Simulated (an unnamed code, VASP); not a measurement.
# BaTe: VASP beside the unnamed code

Aim: how closely do two programs agree when they are given the same cell, functional and k mesh?

Program: the unnamed code. Level of theory: plane waves, with VASP 6.6.1 beside it; single point at PBEsol. Results are calculated unless marked as measured.

The database entry behind the starting cell differs from later determinations by our own check (about 0.2 % short), so it need not match the best structure at ambient conditions.

## Step 1: Starting point

Symmetry: Fm-3m, No. 225, cubic system. Conventional cell: a = 6.986 Å, b = 6.986 Å, c = 6.986 Å, α = 90.00°, β = 90.00°, γ = 90.00°. Ba has 6 Te at 3.49 Å nearest. Nearest to Te lie 6 Ba at 3.49 Å. Farther neighbours and most contacts between anions are not listed.

As a file:

```cif
data_structure
_symmetry_space_group_name_H-M 'P 1'
_symmetry_Int_Tables_number 1
_cell_length_a 4.9398
_cell_length_b 4.9398
_cell_length_c 4.9398
_cell_angle_alpha 60.000
_cell_angle_beta 60.000
_cell_angle_gamma 60.000
_cell_volume 85.24
loop_
_atom_site_label
_atom_site_type_symbol
_atom_site_fract_x
_atom_site_fract_y
_atom_site_fract_z
_atom_site_occupancy
Ba1 Ba 0.00000 0.00000 0.00000 1
Te2 Te 0.50000 0.50000 0.50000 1
```

## Step 2: VASP: single point, PBEsol

A single point gives forces, pressure and levels at one fixed geometry, so differences don't come from the geometry; what else differs is listed under the comparison.

Lines of VASP's logs that name or quote its potential files are left out.

Contents of INCAR:

```
SYSTEM = BaTe
PREC = Accurate
ENCUT = 400
EDIFF = 1E-05
NELM = 100
ISMEAR = 0
SIGMA = 0.05
LREAL = .FALSE.
ALGO = Normal
GGA = PS
NBANDS = 14
LORBIT = 11
LWAVE = .FALSE.
LCHARG = .FALSE.
KPAR = 4
```

Contents of POSCAR:

```
BaTe
1.0
    0.0000000000      3.4930000000      3.4930000000
    3.4930000000      0.0000000000      3.4930000000
    3.4930000000      3.4930000000      0.0000000000
Ba Te
1 1
Direct
    0.0000000000      0.0000000000      0.0000000000
    0.5000000000      0.5000000000      0.5000000000
```

Contents of KPOINTS:

```
Automatic mesh
0
Gamma
6 6 6
0 0 0
```

The projector-augmented-wave data sets are Ba_sv and Te (PBE family, release 64).

On the command line:

```console
$ mpirun -np 4 vasp_std
```

Numbers of over 12 decimals in the logs are rounded to 6 here.

The program printed:

```text
[banner, memory and clock lines left out]
running    4 mpi-ranks, on    1 nodes
 distrk:  each k-point on    1 cores,    4 groups
 distr:  one band on    1 cores,    1 groups

 POSCAR found type information on POSCAR BaTe
 POSCAR found :  2 types and       2 ions
|                                                                             |
|               ----> ADVICE to this user running VASP <----                  |
|                                                                             |
|     You enforced a specific xc type in the INCAR file but a different       |
|     [... a line on the potential file left out ...]
|     I HOPE YOU KNOW WHAT YOU ARE DOING!                                     |
|                                                                             |

 LDA part: xc-table for (Slater+PW92), standard interpolation
 POSCAR, INCAR and KPOINTS ok, starting setup
 FFT: planning ... GRIDC
 FFT: planning ... GRID_SOFT
 FFT: planning ... GRID
 WAVECAR not read
 entering main loop
       N       E                     dE             d eps       ncg     rms          rms(c)
DAV:   1     0.696794161697E+02    0.69679E+02   -0.55382E+03   448   0.780E+02
DAV:   2    -0.522582288675E+01   -0.74905E+02   -0.69668E+02   600   0.151E+02
DAV:   3    -0.922243046020E+01   -0.39966E+01   -0.39724E+01   598   0.368E+01
DAV:   4    -0.930976366517E+01   -0.87333E-01   -0.87313E-01   584   0.554E+00
DAV:   5    -0.931106147518E+01   -0.12978E-02   -0.12978E-02   610   0.568E-01    0.365E+00
DAV:   6    -0.919702435502E+01    0.11404E+00   -0.14443E-01   538   0.183E+00    0.240E+00
DAV:   7    -0.918854765922E+01    0.84767E-02   -0.99908E-02   550   0.163E+00    0.752E-01
DAV:   8    -0.919079627781E+01   -0.22486E-02   -0.12374E-02   466   0.623E-01    0.168E-01
DAV:   9    -0.919108683706E+01   -0.29056E-03   -0.99515E-04   520   0.189E-01    0.473E-02
DAV:  10    -0.919108280494E+01    0.40321E-05   -0.17072E-04   490   0.775E-02    0.146E-02
DAV:  11    -0.919109610054E+01   -0.13296E-04   -0.43567E-05   504   0.370E-02    0.176E-02
DAV:  12    -0.919109379289E+01    0.23076E-05   -0.56594E-06   248   0.135E-02
   1 F= -.91910938E+01 E0= -.91910938E+01  d E =-.512155E-14
```

OUTCAR, selected parts (step 2):

```text
ion  position               nearest neighbor table
   1  0.000  0.000  0.000-   2 3.49   2 3.49   2 3.49   2 3.49   2 3.49   2 3.49
   2  0.500  0.500  0.500-   1 3.49   1 3.49   1 3.49   1 3.49   1 3.49   1 3.49

  LATTYP: Found a face centered cubic cell.
 ALAT       =     6.9860000000

 Subroutine GETGRP returns: Found 48 space group operations
 (whereof 48 operations were pure point group operations)

The static configuration has the point symmetry O_h .

 Found     16 irreducible k-points:

   k-points           NKPTS =     16   k-points in BZ     NKDIM =     16   number of bands    NBANDS=     14

   dimension x,y,z NGX =    32 NGY =   32 NGZ =   32
   dimension x,y,z NGXF=    64 NGYF=   64 NGZF=   64

   ENCUT  =  400.0 eV  29.40 Ry    5.42 a.u.   8.06  8.06  8.06*2*pi/ulx,y,z

   NELECT =      16.0000    total number of electrons

 k-points in reciprocal lattice and weights: Automatic mesh
   0.00000000  0.00000000  0.00000000       0.005
   0.16666667  0.00000000  0.00000000       0.037
   0.33333333  0.00000000  0.00000000       0.037
   0.50000000  0.00000000  0.00000000       0.019
   0.16666667  0.16666667  0.00000000       0.028
   0.33333333  0.16666667  0.00000000       0.111
   0.50000000  0.16666667  0.00000000       0.111
  -0.33333333  0.16666667  0.00000000       0.111
  -0.16666667  0.16666667  0.00000000       0.056
[...]
-0.33333333  0.33333333  0.16666667       0.111
  -0.33333333  0.50000000  0.16666667       0.056

 average (electrostatic) potential at core
       1 -36.7831       2 -90.1899

 E-fermi :   2.4421

 k-point     1 :       0.0000    0.0000    0.0000
  band No.  band energies     occupation
    ...
      4      -9.9136      2.00000
      5      -7.4009      2.00000
      6       2.1918      2.00000
      7       2.1918      2.00000
      8       2.1918      2.00000
      9       4.9676      0.00000
     10       5.0528      0.00000
     11       5.0528      0.00000
     12       5.0528      0.00000
     13       5.7051      0.00000
    ...

 k-point     2 :       0.1667    0.0000    0.0000
  band No.  band energies     occupation
    ...
      4      -9.9168      2.00000
      5      -7.1969      2.00000
      6       1.3570      2.00000
      7       1.8019      2.00000
      8       1.8019      2.00000
      9       5.0806      0.00000
     10       5.3950      0.00000
     11       5.3950      0.00000
     12       6.0905      0.00000
     13       6.4780      0.00000
    ...

 k-point     3 :       0.3333    0.0000    0.0000
  band No.  band energies     occupation
    ...
      4      -9.9229      2.00000
      5      -6.8162      2.00000
      6       0.3057      2.00000
      7       1.2521      2.00000
      8       1.2521      2.00000
      9       5.5046      0.00000
     10       6.2709      0.00000
     11       6.2709      0.00000
     12       7.4690      0.00000
     13       8.1409      0.00000
    ...

  Total       -0.1208664     -0.1208664     -0.1208664      0.0000000      0.0000000     -0.0000000
  in kB       -2.2719064     -2.2719064     -2.2719064      0.0000000      0.0000000     -0.0000000
  external PRESSURE =      -2.2719064 kB  Pullay stress =       0.0000000 kB

  energy-cutoff  :      400.00
  volume of cell :       85.24
      direct lattice vectors                 reciprocal lattice vectors
     0.000000000  3.493000000  3.493000000    -0.143143430  0.143143430  0.143143430
     3.493000000  0.000000000  3.493000000     0.143143430 -0.143143430  0.143143430
     3.493000000  3.493000000  0.000000000     0.143143430  0.143143430 -0.143143430

 POSITION                                       TOTAL-FORCE (eV/Angst)
 -----------------------------------------------------------------------------------
      0.00000      0.00000      0.00000         0.000000      0.000000      0.000000
      3.49300      3.49300      3.49300         0.000000      0.000000     -0.000000
 -----------------------------------------------------------------------------------
    total drift:                                0.000000     -0.000000     -0.000000

  FREE ENERGIE OF THE ION-ELECTRON SYSTEM (eV)
  ---------------------------------------------------
  free  energy   TOTEN  =        -9.1910937929 eV

  energy  without entropy=       -9.1910937929  energy(sigma->0) =       -9.19109379

 total charge
# of ion       s       p       d       tot
------------------------------------------
    1        2.006   5.596   0.274   7.876
    2        1.344   2.117   0.004   3.465
--------------------------------------------------
tot          3.350   7.713   0.278  11.340

[... 3 further parts left out ...]
```

The gap is read on the k-mesh alone, so it is an upper bound where the band edges lie off the mesh. Harder data sets than Ba_sv exist (the GW ones), and pressures, volumes and forces can shift noticeably with them.

## Step 3: unnamed code: single point, PBEsol

The unnamed code runs on its default PAW (the set named soft_2) files.

The same cell, functional, mesh and smearing now go to the unnamed code, which takes its cutoff from its data sets.

Contents of input.yaml:

```yaml
crystal:
  lattice:
    - [0.0, 3.493, 3.493]
    - [3.493, 0.0, 3.493]
    - [3.493, 3.493, 0.0]
  atoms:
    - { symbol: Ba, position: [0.0, 0.0, 0.0] }
    - { symbol: Te, position: [0.5, 0.5, 0.5] }
hamiltonian:
  xc: pbesol
  pseudopotentials: { kind: paw }
kpoints:
  mp_grid: { grid: [6, 6, 6] }
scf:
  occupations: { method: gaussian, width: 0.05 }
  n_extra_bands: 4
output:
  forces: true
  stress: true
  eigenvalues: true
  write_density: true
  write_potential: true
  elf: true
  volumetric_format: npy
```

On the command line:

```console
$ dft run input.yaml --threads 2 --pin off --max-ram 4608MiB --backend cpu --events-out ev --progress --plain --runs-dir out
```

The program printed:

```text
scf.n_extra_bands = 4 over 13 filled bands (N_el = 26.0): the run solves 17 bands
Engine: dft, aarch64-unknown-linux-gnu
Pseudopotentials: kind: paw
Pseudopotential: Ba, paw, valence charge 10, recommended cutoff 420 eV (normal), Ba.paw
Pseudopotential: Te, paw, valence charge 16, recommended cutoff 420 eV (normal), Te.paw
Functional definition: PBEsol
  exchange = pbesol_x
  correlation = pbesol_c
Crystal: 2 atoms, lattice volume = 85.237 Å³
Basis set: ecut = 420 eV, 1687 PW (Γ), exchange–correlation on 72×72×72 points (8 copies of the dense FFT grid, shifted against one another)
Bands: 17, of which v1, the nominal top of the filled ones, is band 13 counted from 1 (12 counted from 0)
Symmetry: 48 space group operations
Space group: Fm-3m (ITA 225), of the structure as read, at distance tolerance 4.4e-5 Å
k-points: 16 of 216
Non-local potential: Ba, projectors of the file, l = 0: 3, l = 1: 2, l = 2: 2, l = 3: 2
Non-local potential: Te, projectors of the file, l = 0: 2, l = 1: 2, l = 2: 2, l = 3: 2
PAW form: soft (Blöchl's): semilocal exchange-correlation on the pseudo side does not see the compensation charge
PAW frozen core: Ba, regenerated for the run's functional, and the local potential with it (the file was generated under x = pbe(κ = 0.804, μ = 0.219515), c = pbe(β = 0.066725))
PAW frozen core: Te, regenerated for the run's functional, and the local potential with it (the file was generated under x = pbe(κ = 0.804, μ = 0.219515), c = pbe(β = 0.066725))
PAW one-centre angular grid: Ba, 194 points (default); XC on 64 Gauss nodes
PAW one-centre angular grid: Te, 590 points (default); XC on 64 Gauss nodes
Initial density: superposition of atomic densities (neutral atoms: chi_scale 0, normalization atom), corrected by the library's trained network
Initial wavefunctions: pseudopotential atomic-orbital guess
Functional: x = pbesol(κ = 0.804, μ = 0.123457), c = pbesol(β = 0.046)
SCF iter   1: F=—  HF=-12767.708645 eV  |F-HF|=—  |Δ(HF+E_count)|=         —  Δρ=2.09e-3  dr2=7.85e-3  ethr=1.77e-3  ⟨swp⟩=8.9  Hψ=1733  notcnv=0
preconditioner: auto → none  [insulator: Δε(μ)=1.449 eV  Ē_g=11.144 eV  σ=0.050 eV  W_gap=1.00  n_scr=14 (ndim 8)  ℏωp=15.0 eV  f_vac=0.011  D(μ)=0.00/eV (n_scr^D=0)  ε∞_Penn≈2.8]
SCF iter   2: F=—  HF=-12767.705821 eV  |F-HF|=—  |Δ(HF+E_count)|=   2.82e-3  Δρ=7.75e-4  dr2=3.64e-4  ethr=3.02e-5  ⟨swp⟩=2.8  Hψ=635  notcnv=0
SCF iter   3: F=—  HF=-12767.705865 eV  |F-HF|=—  |Δ(HF+E_count)|=   4.41e-5  Δρ=3.91e-4  dr2=8.89e-5  ethr=1.40e-6  ⟨swp⟩=2.1  Hψ=355  notcnv=0
SCF iter   4: F=—  HF=-12767.705898 eV  |F-HF|=—  |Δ(HF+E_count)|=   3.31e-5  Δρ=1.31e-4  dr2=9.34e-6  ethr=3.42e-7  ⟨swp⟩=1.2  Hψ=307  notcnv=0
SCF iter   5: F=—  HF=-12767.705901 eV  |F-HF|=—  |Δ(HF+E_count)|=   3.39e-6  Δρ=2.39e-5  dr2=3.01e-7  ethr=3.59e-8  ⟨swp⟩=2.1  Hψ=346  notcnv=0
SCF iter   6: F=-12767.705901 eV  HF=-12767.705901 eV  |F-HF|=7.82e-10  |Δ(HF+E_count)|=   1.25e-7  Δρ=1.69e-6  dr2=3.97e-9  ethr=3.85e-10  ⟨swp⟩=10.6  Hψ=2218  notcnv=0
SCF 1 converged in 6 iterations: F = -12767.705901 eV  dr2 = 3.97e-9
  greatest PAW one-centre occupation: 0.998 electrons in one spin orbital (limit 2), on the Te atom at site 1 (counted from 0), in its partial waves of l = 2
SCF converged after 6 iterations
Free energy (F): -12767.705901 eV
Harris-Foulkes:  -12767.705901 eV  (|F-HF|=7.82e-10)
Internal energy: -12767.705901 eV  (E = F + TS)
E sigma→0 (E₀):  -12767.705901 eV
Fermi energy:    7.076262 eV
--- Per-component energies (eV) ---
  E_band       = -335.052139
  E_kinetic    = 349.892285
  E_local      = -1844.721559  (includes V_loc(G=0)·N_el)
  E_nonlocal   = -249.178761
  E_hartree    = 1033.947633
  E_xc         = -290.814442
  E_vxc        = -240.554421  (∫ρ·V_xc dr)
  E_paw        = -9725.800890  (= ΣΔE_a)
  E_vpaw       = -418.386210  (= ΣTr[D̂ρ^β])
  E_aug_tail   = -0.000176  (compensation charges beyond the density's cutoff)
  E_ewald      = -2041.556240
  E_core_change = 0.526248  (= ΣΔE_core)
  E_smearing   = -0.000000  (= −TS)
  E_closure    = -0.000000  (closes the sum)
  Σ components = -12767.705901   (vs F -12767.705901, Δ=0.00e0)
--- Forces (eV/Å), atoms counted from 1 ---
  atom   1  Ba    -0.00000000    -0.00000000     0.00000000
  atom   2  Te     0.00000000     0.00000000    -0.00000000
  max |Σ_I F_I| component: 1.68e-29 eV/Å
--- Stress (GPa, compression-positive) ---
       -0.586123      -0.000000       0.000000
        0.000000      -0.586123      -0.000000
        0.000000       0.000000      -0.586123
  P = ⅓ Tr σ = -0.5861 GPa (-5.861 kbar)
--- Band table (eV; the first three rows and the last of 16) ---
  k-point 0: bands = [... 9 lower, -3.2177, 6.3249, 6.3249, 6.3249, 9.1717, 9.2742, 9.2742, 9.2742]
  k-point 1: bands = [... 9 lower, -3.0133, 5.5245, 5.9641, 5.9641, 9.2742, 9.6036, 9.6036, 10.2708]
  k-point 2: bands = [... 9 lower, -2.6341, 4.5019, 5.4436, 5.4436, 9.6589, 10.4591, 10.4591, 11.6735]
  k-point 15: bands = [... 9 lower, -2.8474, 5.2649, 5.3027, 5.6041, 8.8488, 10.8273, 11.0689, 11.6712]
```

The job ended after 1.1 s (2 threads of Arm Neoverse V2, shared host; peak memory 0.35 GiB).

The run ends at a pressure of -0.59 GPa.

## Step 4: Comparison

Known differences besides the PAW data sets themselves: the data sets hold 26 valence electrons in the unnamed code (default PAW (the set named soft_2) files) and 16 in VASP; the cutoff is 420 eV in the unnamed code and 400 eV in VASP; the unnamed code makes its cores anew for this functional, VASP keeps those of its PBE data sets; VASP leaves aspherical gradient terms in its spheres out (LASPH is not set), the unnamed code keeps them. Total energies have different zeros and are not compared.

Both answers:

| quantity | unnamed code | VASP | difference |
| --- | --- | --- | --- |
| pressure (GPa) | -0.59 | -0.23 | -0.36 |
| gap on the k mesh (eV) | 1.503 | 1.417 | +0.086 |

## Step 5: Further runs

The difference is large enough to ask for its cause, so further runs change the set-up of one program at a time, as the table lists.

| run | difference in gap on the k mesh (eV) |
| --- | --- |
| as above | 0.086 |
| cores kept as stored, as VASP does, whose cores stay as stored | 0.085 |
| unnamed code's all-electron LAPW method | 0.086 |
| unnamed code's larger PAW set (cutoff 430 eV) | 0.087 |
| norm-conserving potentials (cutoff 1120 eV) | 0.088 |

Wall times of the further runs, in the table's order: the unnamed code 1 s, the unnamed code 2.5 s, the unnamed code 1.4 s and the unnamed code 3.5 s, on 2 threads of Arm Neoverse V2, shared host.

## Step 6: Outcome

- difference in gap on the k mesh (single point, PBEsol): 0.086 eV

What this shows: The difference in gap on the k mesh is 0.086 eV (single point, PBEsol), beyond the 0.08 eV picked in this series as the mark of a large difference. For single point, PBEsol: no further run halves the difference in gap on the k mesh; only the unnamed code's side was varied, and the unnamed code's runs with other potentials lie closer to each other than to VASP, which for this quantity points to VASP's side; this was not tested here. The all-electron run, which needs no data set, lies 0.086 eV from VASP and 5.8e-4 eV from the unnamed code's PAW result, so it sides with the unnamed code. Differences of this kind measure data sets and numerical settings, not the functional's error against experiment.

[Lines on the potential files, build, host, timing and source positions are cut from VASP's logs without a mark.]

[Logs are printed without paths, hosts, clocks, repeated set-up lines and the standing remarks that a program may print on its own settings, such as how far it seeks lower states.]

[Hosts, paths, dates, database ids (printed as entryN), source tags and the programs' standing remarks are cut or masked in the printed files.]
